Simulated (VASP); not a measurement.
# SrIr2 (Fd-3m) in VASP: settings compared

The runs below take SrIr2 through single point, relaxation of cell and atoms, with r2SCAN, BLYP+D3(BJ), LDA.

Program: VASP 6.6.1. These are calculated values, not measurements. Logs are shortened: lines on timing, memory, paths and dates and some standing lists are left out, and cuts for length are marked.

**1. The cell of the first run**

Symmetry: Fd-3m, No. 227, cubic system. Conventional cell: a = 7.695 Å, b = 7.695 Å, c = 7.695 Å, α = 90.00°, β = 90.00°, γ = 90.00°. Within 4.2 Å of Sr (site symmetry -43m) lie 12 Ir at 3.19 Å and 4 Sr at 3.33 Å. Within 3.6 Å of Ir (site symmetry -3m) lie 6 Ir at 2.72 Å and 6 Sr at 3.19 Å.

**2. Single point, r2SCAN**

Input file POSCAR:

```
SrIr2
1.0
    0.0000000000      3.8476804592      3.8476804592
    3.8476804592      0.0000000000      3.8476804592
    3.8476804592      3.8476804592      0.0000000000
Sr Ir
2 4
Direct
    0.0000000000      0.0000000000      0.0000000000
    0.2500000000      0.2500000000      0.2500000000
    0.6250000000      0.6250000000      0.6250000000
    0.1250000000      0.6250000000      0.6250000000
    0.6250000000      0.6250000000      0.1250000000
    0.6250000000      0.1250000000      0.6250000000
```

Input file INCAR.step1:

```
SYSTEM = SrIr2
PREC = Accurate
ENCUT = 520
ISMEAR = 1
SIGMA = 0.15
LREAL = .False.
LASPH = .True.
NELM = 60
NBANDS = 37
GGA = PE
ALGO = Normal
EDIFF = 1E-4
LWAVE = .True.
LCHARG = .False.
```

Input file INCAR.step2:

```
SYSTEM = SrIr2
PREC = Accurate
ENCUT = 520
EDIFF = 1E-7
ISMEAR = 1
SIGMA = 0.15
LREAL = .False.
LASPH = .True.
NELM = 60
ALGO = Normal
ISIF = 2
LWAVE = .False.
LCHARG = .False.
METAGGA = R2SCAN
LMIXTAU = .True.
NBANDS = 37
ISTART = 1
```

Input file KPOINTS:

```
regular mesh
0
Gamma
  6 6 6
  0 0 0
```

Potentials or basis: VASP PAW PBE potentials, release 64 (Sr_sv, Ir).

Started as:

```bash
$ cat potpaw_PBE.64/Sr_sv/POTCAR potpaw_PBE.64/Ir/POTCAR > POTCAR
$ cp INCAR.step1 INCAR
$ mpirun -np 1 vasp_std > vasp.out
$ cp INCAR.step2 INCAR
$ mpirun -np 1 vasp_std > vasp.out
```

OUTCAR:

```text
SYSTEM = SrIr2
   PREC = Accurate
   ENCUT = 520
   EDIFF = 1E-7
   ISMEAR = 1
   LREAL = .False.
   LASPH = .True.
   NELM = 60
   ISIF = 2
   METAGGA = R2SCAN
   ISTART = 1

 ion  position               nearest neighbor table
   1  0.000  0.000  0.000-   3 3.19   5 3.19   3 3.19   5 3.19   4 3.19   6 3.19   4 3.19   6 3.19
                             6 3.19   3 3.19   5 3.19   4 3.19   2 3.33   2 3.33   2 3.33   2 3.33
   2  0.250  0.250  0.250-   4 3.19   6 3.19   4 3.19   6 3.19   3 3.19   5 3.19   3 3.19   5 3.19
                             3 3.19   5 3.19   4 3.19   6 3.19   1 3.33   1 3.33   1 3.33   1 3.33
   3  0.625  0.625  0.625-   4 2.72   5 2.72   6 2.72   5 2.72   6 2.72   4 2.72   1 3.19   2 3.19
                             1 3.19   2 3.19   1 3.19   2 3.19
   4  0.125  0.625  0.625-   3 2.72   5 2.72   6 2.72   3 2.72   5 2.72   6 2.72   2 3.19   2 3.19
                             1 3.19   1 3.19   2 3.19   1 3.19
   5  0.625  0.625  0.125-   3 2.72   3 2.72   4 2.72   6 2.72   6 2.72   4 2.72   1 3.19   2 3.19
                             1 3.19   2 3.19   1 3.19   2 3.19
   6  0.625  0.125  0.625-   3 2.72   5 2.72   3 2.72   4 2.72   5 2.72   4 2.72   2 3.19   2 3.19
                             1 3.19   1 3.19   1 3.19   2 3.19

  LATTYP: Found a face centered cubic cell.
 ALAT       =     7.6953609184

  Lattice vectors:

 A1 = (   0.0000000000,   3.8476804592,   3.8476804592)
 A2 = (   3.8476804592,   0.0000000000,   3.8476804592)
 A3 = (   3.8476804592,   3.8476804592,   0.0000000000)

Analysis of symmetry for initial positions (statically):
=====================================================================
 Subroutine PRICEL returns:
 Original cell was already a primitive cell.

 Routine SETGRP: Setting up the symmetry group for a
 face centered cubic supercell.

 Subroutine GETGRP returns: Found 48 space group operations
 (whereof 24 operations were pure point group operations)
 out of a pool of 48 trial point group operations.

The static configuration has the point symmetry T_d .
 The point group associated with its full space group is O_h .

Analysis of symmetry for dynamics (positions and initial velocities):
=====================================================================
 Subroutine PRICEL returns:
 Original cell was already a primitive cell.

 Routine SETGRP: Setting up the symmetry group for a
 face centered cubic supercell.

 Subroutine GETGRP returns: Found 48 space group operations
 (whereof 24 operations were pure point group operations)
 out of a pool of 48 trial point group operations.

The dynamic configuration has the point symmetry T_d .
 The point group associated with its full space group is O_h .

 Subroutine INISYM returns: Found 48 space group operations
 (whereof 24 operations are pure point group operations),
 and found     1 'primitive' translations

----------------------------------------------------------------------------------------

                                     Primitive cell

  volume of cell :     113.9271

  direct lattice vectors                    reciprocal lattice vectors
     0.000000000  3.847680459  3.847680459    -0.129948421  0.129948421  0.129948421
     3.847680459  0.000000000  3.847680459     0.129948421 -0.129948421  0.129948421
     3.847680459  3.847680459  0.000000000     0.129948421  0.129948421 -0.129948421

  length of vectors
     5.441441889  5.441441889  5.441441889     0.225077267  0.225077267  0.225077267

  position of ions in fractional coordinates (direct lattice)
     0.000000000  0.000000000  0.000000000
     0.250000000  0.250000000  0.250000000
     0.625000000  0.625000000  0.625000000
     0.125000000  0.625000000  0.625000000
     0.625000000  0.625000000  0.125000000
     0.625000000  0.125000000  0.625000000

  ion indices of the primitive-cell ions
   primitive index   ion index
                 1           1
                 2           2
                 3           3
                 4           4
                 5           5
                 6           6

----------------------------------------------------------------------------------------

 KPOINTS: regular mesh

Automatic generation of k-mesh.
 Grid dimensions read from file:
 generate k-points for:    6    6    6

 Generating k-lattice:

  Cartesian coordinates                     Fractional coordinates (reciprocal lattice)
    -0.021658070  0.021658070  0.021658070     0.166666667  0.000000000  0.000000000
     0.021658070 -0.021658070  0.021658070     0.000000000  0.166666667  0.000000000
     0.021658070  0.021658070 -0.021658070     0.000000000  0.000000000  0.166666667

  Length of vectors
     0.037512878  0.037512878  0.037512878

  Shift w.r.t. Gamma in fractional coordinates (k-lattice)
     0.000000000  0.000000000  0.000000000

 Subroutine IBZKPT returns following result:
 ===========================================

 Found     16 irreducible k-points:

 Following reciprocal coordinates:
            Coordinates               Weight
  0.000000  0.000000  0.000000      1.000000
  0.166667  0.000000  0.000000      8.000000
  0.333333  0.000000  0.000000      8.000000
  0.500000  0.000000  0.000000      4.000000
  0.166667  0.166667  0.000000      6.000000
  0.333333  0.166667  0.000000     24.000000
[... 8 lines left out ...]
 -0.333333  0.333333  0.166667     24.000000
 -0.333333  0.500000  0.166667     12.000000
   k-points           NKPTS =     16   k-points in BZ     NKDIM =     16   number of bands    NBANDS=     37
   number of dos      NEDOS =    301   number of ions     NIONS =      6
   total plane-waves  NPLWV =  64000
   dimension x,y,z NGX =    40 NGY =   40 NGZ =   40
   dimension x,y,z NGXF=    80 NGYF=   80 NGZF=   80
   ions per type =               2   4
   NGX,Y,Z   is equivalent  to a cutoff of  12.22, 12.22, 12.22 a.u.
   NGXF,Y,Z  is equivalent  to a cutoff of  24.44, 24.44, 24.44 a.u.
 SYSTEM =  SrIr2
   PREC   = accura    normal or accurate (medium, high low for compatibility)
   ISTART =      1    job   : 0-new  1-cont  2-samecut
   ICHARG =      0    charge: 1-file 2-atom 10-const
   ISPIN  =      1    spin polarized calculation?
   LNONCOLLINEAR =      F non collinear calculations
   LSORBIT =      F    spin-orbit coupling
   LASPH  =      T    aspherical Exc in radial PAW
   ENCUT  =  520.0 eV  38.22 Ry    6.18 a.u.  10.12 10.12 10.12*2*pi/ulx,y,z
   NELM   =     60;   NELMIN=  2; NELMDL=  0     # of ELM steps
   EDIFF  = 0.1E-06   stopping-criterion for ELM
   LREAL  =      F    real-space projection
   EDIFFG = 0.1E-05   stopping-criterion for IOM
   NSW    =      0    number of steps for IOM
   IBRION =     -1    ionic relax: 0-MD 1-quasi-New 2-CG
   NFREE  =      0    steps in history (QN), initial steepest desc. (CG)
   ISIF   =      2    stress and relaxation
   ISYM   =      2    0-nonsym 1-usesym 2-fastsym
   POTIM  = 0.5000    time-step for ionic-motion
   TEBEG  =    0.0;   TEEND  =   0.0 temperature during run
   PSTRESS=    0.0 pullay stress
   NELECT =      56.0000    total number of electrons
   NUPDOWN=      -1.0000    fix difference up-down
   EMIN   =  10.00;   EMAX   =-10.00  energy-range for DOS
   EFERMI =   0.00;   METHOD = LEGACY
   ISMEAR =     1;   SIGMA  =   0.15  broadening in eV -4-tet -1-fermi 0-gaus
   EFERMI_NEDOS =   21; number of points for ismear=-14 and -15
   IALGO  =     38    algorithm
   IMIX   =      4    mixing-type and parameters
     AMIX     =   0.40;   BMIX     =  1.00
     AMIX_MAG =   1.60;   BMIX_MAG =  1.00
  volume/ion in A,a.u.               =      18.99       128.14
  Fermi-wavevector in a.u.,A,eV,Ry     =   1.291998  2.441522 22.711645  1.669259
  Thomas-Fermi vector in A             =   2.423733
   LORBIT       =      0    0 simple, 1 ext, 2 COOP (PROOUT), +10 PAW based schemes
   METAGGA = R2SCAN    functional components
   LHFCALC =     F    Hartree Fock is set to
   AEXX    =    0.0000 exact exchange contribution
   IVDW    =     0    specifies the selected vdW correction
   LEPSILON=     F    determine dielectric tensor
   LRPA    =     F    only Hartree local field effects (RPA)
 non-spin polarized calculation
 Methfessel and Paxton  Order N= 1 SIGMA  =   0.15
  energy-cutoff  :      520.00
  volume of cell :      113.93
 maximum number of plane-waves:      3119
   NGX = 21   NGY = 21   NGZ = 21

 number of electron      56.0000001 magnetization

 Free energy of the ion-electron system (eV)
  ---------------------------------------------------
  ext. energy  EPLUGINS =         0.00000000
  ---------------------------------------------------
  free energy    TOTEN  =      -241.71639998 eV

  energy without entropy =     -241.71176448  energy(sigma->0) =     -241.71485482

 E-fermi :   5.9834     XC(G=0): -12.7414

 val. band max:        5.9676055354   @ k =   0.3333   0.1667   0.0000
 cond. band min:       5.9957817395   @ k =   0.5000   0.0000   0.0000
 fundamental gap:      0.0281762042
 Fermi energy:         5.9834147501

 k-point     1 :       0.0000    0.0000    0.0000
  band No.  band energies     occupation
      1     -29.5800      2.00000
      2     -29.3703      2.00000
      3     -11.3390      2.00000
      4     -11.3390      2.00000
      5     -11.3390      2.00000
      6     -10.8150      2.00000
[... 29 lines left out ...]
     36      10.9553      0.00000
     37      10.9553      0.00000

 k-point     2 :       0.1667    0.0000    0.0000
  band No.  band energies     occupation
      1     -29.5692      2.00000
      2     -29.3808      2.00000
      3     -11.3495      2.00000
      4     -11.3495      2.00000
      5     -11.3343      2.00000
      6     -10.8369      2.00000
[... 29 lines left out ...]
     36      10.7410      0.00000
     37      10.7410      0.00000
[... 518 lines left out ...]
     36      10.5116      0.00000
     37      11.5151      0.00000

 k-point    16 :      -0.3333    0.5000    0.1667
  band No.  band energies     occupation
      1     -29.4744      2.00000
      2     -29.4744      2.00000
      3     -11.4720      2.00000
      4     -11.4720      2.00000
      5     -11.0849      2.00000
      6     -11.0849      2.00000
[... 29 lines left out ...]
     36      10.6840      0.00000
     37      11.7804      0.00000

------------------------ aborting loop because EDIFF is reached ----------------------------------------

  FORCE on cell =-STRESS in cart. coord.  units (eV):
  Direction    XX          YY          ZZ          XY          YZ          ZX
  --------------------------------------------------------------------------------------
  -------------------------------------------------------------------------------------
  Total        0.6301304      0.6301304      0.6301304      0.0000000      0.0000000      0.0000000
  in kB        8.8616387      8.8616387      8.8616387      0.0000000      0.0000000      0.0000000
  external PRESSURE =       8.8616387 kB  Pullay stress =       0.0000000 kB

 VOLUME and BASIS-vectors are now :
 -----------------------------------------------------------------------------
  energy-cutoff  :      520.00
  volume of cell :      113.93
      direct lattice vectors                 reciprocal lattice vectors
     0.000000000  3.847680459  3.847680459    -0.129948421  0.129948421  0.129948421
     3.847680459  0.000000000  3.847680459     0.129948421 -0.129948421  0.129948421
     3.847680459  3.847680459  0.000000000     0.129948421  0.129948421 -0.129948421

 POSITION                                       TOTAL-FORCE (eV/Angst)
 -----------------------------------------------------------------------------------
      0.00000      0.00000      0.00000         0.000000      0.000000      0.000000
      1.92384      1.92384      1.92384        -0.000000     -0.000000     -0.000000
      4.80960      4.80960      4.80960         0.000000      0.000000     -0.000000
      4.80960      2.88576      2.88576         0.000000      0.000000     -0.000000
      2.88576      2.88576      4.80960         0.000000      0.000000     -0.000000
      2.88576      4.80960      2.88576         0.000000      0.000000     -0.000000
 -----------------------------------------------------------------------------------
    total drift:                                0.000000      0.000000      0.000000

  FREE ENERGIE OF THE ION-ELECTRON SYSTEM (eV)
  ---------------------------------------------------
  free  energy   TOTEN  =      -241.7163999833 eV

  energy  without entropy=     -241.7117644812  energy(sigma->0) =     -241.71485482
```

Run time: 2.9 min. Hardware: 1 thread of Intel Xeon 6975P-C (Granite Rapids), shared host; peak memory 0.28 GiB.

Results:

| Property | Result |
| --- | --- |
| Free energy | -241.7164 eV |
| Pressure | 0.9 GPa |
| Band gap on the k mesh | zero (bands 28 and 29 overlap by 1.17 eV) |

Levels at points of the mesh, in eV from the Fermi level:
```tsv
k point	band 25	band 26	band 27	band 28	band 29	band 30	band 31	band 32
(0.00, 0.00, 0.00)	-0.21	-0.21	1.00	1.00	1.28	1.46	1.46	1.46
(0.50, 0.00, 0.00)	-0.47	-0.47	-0.43	0.01	0.01	2.02	2.41	2.75
(0.50, 0.50, 0.00)	-1.71	-1.71	-0.33	-0.33	-0.17	-0.17	2.09	2.09
```

Caveat: the PAW data sets were made with another functional, which shifts forces and pressure a little; spin-orbit coupling is left out, which moves the levels of the heavy elements.

**3. Relaxation of cell and atoms, BLYP+D3(BJ)**

Input file INCAR:

```
PREC     = Accurate       # precision mode
ENCUT    = 600            # plane-wave cutoff, eV
EDIFF    = 1E-6           # SCF threshold, eV
ISMEAR   = 1              # smearing method
SIGMA    = 0.15           # smearing width, eV
LREAL    = F              # projectors in reciprocal space
LASPH    = T              # aspherical terms in the spheres
NELM     = 60             # most SCF steps
ALGO     = Normal         # electronic algorithm
ISIF     = 3              # what is computed and relaxed
LWAVE    = F              # write WAVECAR
LCHARG   = F              # write CHGCAR
GGA      = B5             # functional
ALDAX    = 1.0          
AGGAX    = 1.0          
AGGAC    = 1.0          
ALDAC    = 0.0          
IVDW     = 12             # dispersion correction
VDW_S6   = 1.0          
VDW_S8   = 2.6996       
VDW_A1   = 0.4298       
VDW_A2   = 4.2359       
IBRION   = 2              # ionic algorithm
NSW      = 100            # ionic steps
EDIFFG   = -0.05          # ionic threshold
```

Input file KPOINTS:

```
Automatic mesh
0
Gamma
  6 6 6
```

Changes to POSCAR since step 2:

```diff
@@ -2,5 +2,5 @@
 1.0
-    0.0000000000      3.8476804592      3.8476804592
-    3.8476804592      0.0000000000      3.8476804592
-    3.8476804592      3.8476804592      0.0000000000
+    0.0000000000      3.8500000000      3.8500000000
+    3.8500000000      0.0000000000      3.8500000000
+    3.8500000000      3.8500000000      0.0000000000
 Sr Ir
```

Potentials or basis: VASP PAW PBE potentials, release 64 (Sr_sv, Ir).

Started as:

```bash
$ cat potpaw_PBE.64/Sr_sv/POTCAR potpaw_PBE.64/Ir/POTCAR > POTCAR
$ mpirun -np 1 vasp_std > vasp.out
```

Wall time 90 s (1 thread of Intel Xeon 6975P-C (Granite Rapids), shared host); peak memory 0.35 GiB.

It converged, with:

```yaml
Free_energy: -42.1349 eV
Pressure_after_relaxing: 0.2 GPa
Band_gap_on_the_k_mesh: zero (bands 28 and 29 overlap by 1.12 eV)
Dispersion_energy_per_atom: -1.316 eV
```

Final structure:
```
Sr Ir
1.0
     0.00000    3.85000    3.85000
     3.85000    0.00000    3.85000
     3.85000    3.85000    0.00000
Sr Ir
2 4
Direct
  0.00000 0.00000 0.00000
  0.25000 0.25000 0.25000
  0.62500 0.62500 0.62500
  0.12500 0.62500 0.62500
  0.62500 0.62500 0.12500
  0.62500 0.12500 0.62500
```

Levels at points of the mesh, in eV from the Fermi level:
| k point | band 24 | band 25 | band 26 | band 27 | band 28 | band 29 | band 30 | band 31 | band 32 | band 33 |
| --- | --- | --- | --- | --- | --- | --- | --- | --- | --- | --- |
| (0.00, 0.00, 0.00) | -0.27 | -0.19 | -0.19 | 0.94 | 0.94 | 1.51 | 1.51 | 1.51 | 1.54 | 2.27 |
| (0.50, 0.00, 0.00) | -1.66 | -0.42 | -0.42 | -0.37 | 0.01 | 0.01 | 2.06 | 2.27 | 2.65 | 2.65 |
| (0.50, 0.50, 0.00) | -1.96 | -1.56 | -1.56 | -0.30 | -0.30 | -0.17 | -0.17 | 1.98 | 1.98 | 3.99 |

Caveat: the relaxation stopped at its first step, so nothing moved; the PAW data sets were made with another functional, which shifts forces and pressure a little; spin-orbit coupling is left out, which moves the levels of the heavy elements.

[end of part 1 of 2]
